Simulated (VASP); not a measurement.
Si16C16O (a cell with a defect) (O interstitial hop between voids): single point with PBE

The system is Si16C16O (a cell with a defect) (O interstitial hop between voids).

```
Si C O
1.0
    -4.37971    4.37971   -4.37971
     4.37971    4.37971    4.37971
     4.37971   -4.37971   -4.37971
Si C O
16 16 1
Direct
  0.99951 0.99525 0.74837
  0.99965 0.24413 0.49430
  0.99965 0.49596 0.23744
  0.99962 0.74489 0.99912
  0.25135 0.99952 0.50191
  0.25009 0.24578 0.24954
  0.23792 0.49583 0.99903
  0.25081 0.74790 0.74758
  0.50253 0.99956 0.25086
  0.49490 0.24416 0.99910
  0.49685 0.49673 0.74777
  0.50429 0.74876 0.50374
  0.74897 0.99530 0.99894
  0.76152 0.25774 0.76093
  0.74837 0.49672 0.49634
  0.74808 0.74792 0.25031
  0.99941 0.00170 0.99884
  0.99961 0.23408 0.73150
  0.99962 0.50080 0.49582
  0.99971 0.76606 0.25800
  0.24801 0.99997 0.74801
  0.25068 0.25099 0.49844
  0.26712 0.50138 0.26659
  0.25856 0.76606 0.99927
  0.50309 0.00407 0.50256
  0.49903 0.25103 0.25015
  0.49628 0.50079 0.99906
  0.50002 0.75145 0.75053
  0.74858 0.00002 0.24744
  0.73218 0.23424 0.99920
  0.74079 0.50701 0.74027
  0.75110 0.75146 0.49951
  0.99987 0.48835 0.99933
```

```json
{"Program": "VASP 6.6.1", "Task": "single point", "Functional": "PBE", "Potentials or basis": "VASP PAW PBE potentials, release 64 (Si, C, O)", "Cutoff": "520 eV", "k mesh": "1 × 1 × 1", "Occupations": "fermi-dirac, width 0.01 eV", "Spin": "no spin polarisation", "Dipole correction": "no", "Further INCAR settings": "LREAL = Auto; ALGO = Normal; EDIFF = 1e-06; NBANDS = 89"}
```

The pressure is 7.3 GPa, the largest force is 0.036 eV/Å and the band gap on the k mesh is 0.23 eV.

Forces on the atoms (eV/Å):
```
Si  -0.004  0.023  0.014
Si   0.001 -0.001 -0.002
Si   0.019 -0.012 -0.021
Si   0.010  0.015  0.017
Si   0.007 -0.006  0.013
Si   0.010  0.014 -0.003
Si  -0.007  0.017 -0.018
Si   0.008  0.004  0.001
Si  -0.007  0.005  0.018
Si  -0.004 -0.001  0.001
Si  -0.001 -0.004 -0.006
Si  -0.006 -0.005  0.012
Si   0.024 -0.008  0.018
Si  -0.011 -0.016  0.031
Si  -0.003 -0.002 -0.001
Si   0.000  0.012  0.005
C    0.000  0.001 -0.017
C   -0.013 -0.004 -0.014
C    0.002 -0.014 -0.004
C   -0.007 -0.004  0.003
C    0.003 -0.005 -0.006
C    0.002 -0.010 -0.006
C    0.000  0.004 -0.006
C   -0.005 -0.001  0.006
C   -0.010 -0.008 -0.003
C    0.004 -0.004  0.003
C   -0.015  0.003 -0.007
C    0.026  0.011 -0.006
C   -0.005 -0.003 -0.006
C   -0.016 -0.023 -0.011
C    0.001  0.004 -0.009
C    0.002  0.014 -0.008
O   -0.004  0.005  0.013
```

Stress tensor (GPa, compression positive):
```
 7.27 -1.97 -1.96
-1.97  7.25 -1.97
-1.96 -1.97  7.27
```

Levels at points of the mesh, in eV from the valence-band top:
```
           k point  band 65  band 66  band 67  band 68  band 69  band 70
(0.00, 0.00, 0.00)    -0.32     0.00     0.00     0.23     1.29     1.29
```

Wall time 77 s on 1 thread of Intel(R) Xeon(R) Platinum 8259CL CPU @ 2.50GHz (Skylake/Cascade Lake), with other jobs on the host, peak memory 0.4 GiB.

Caveat: the k points lie up to 1.01 Å⁻¹ apart.
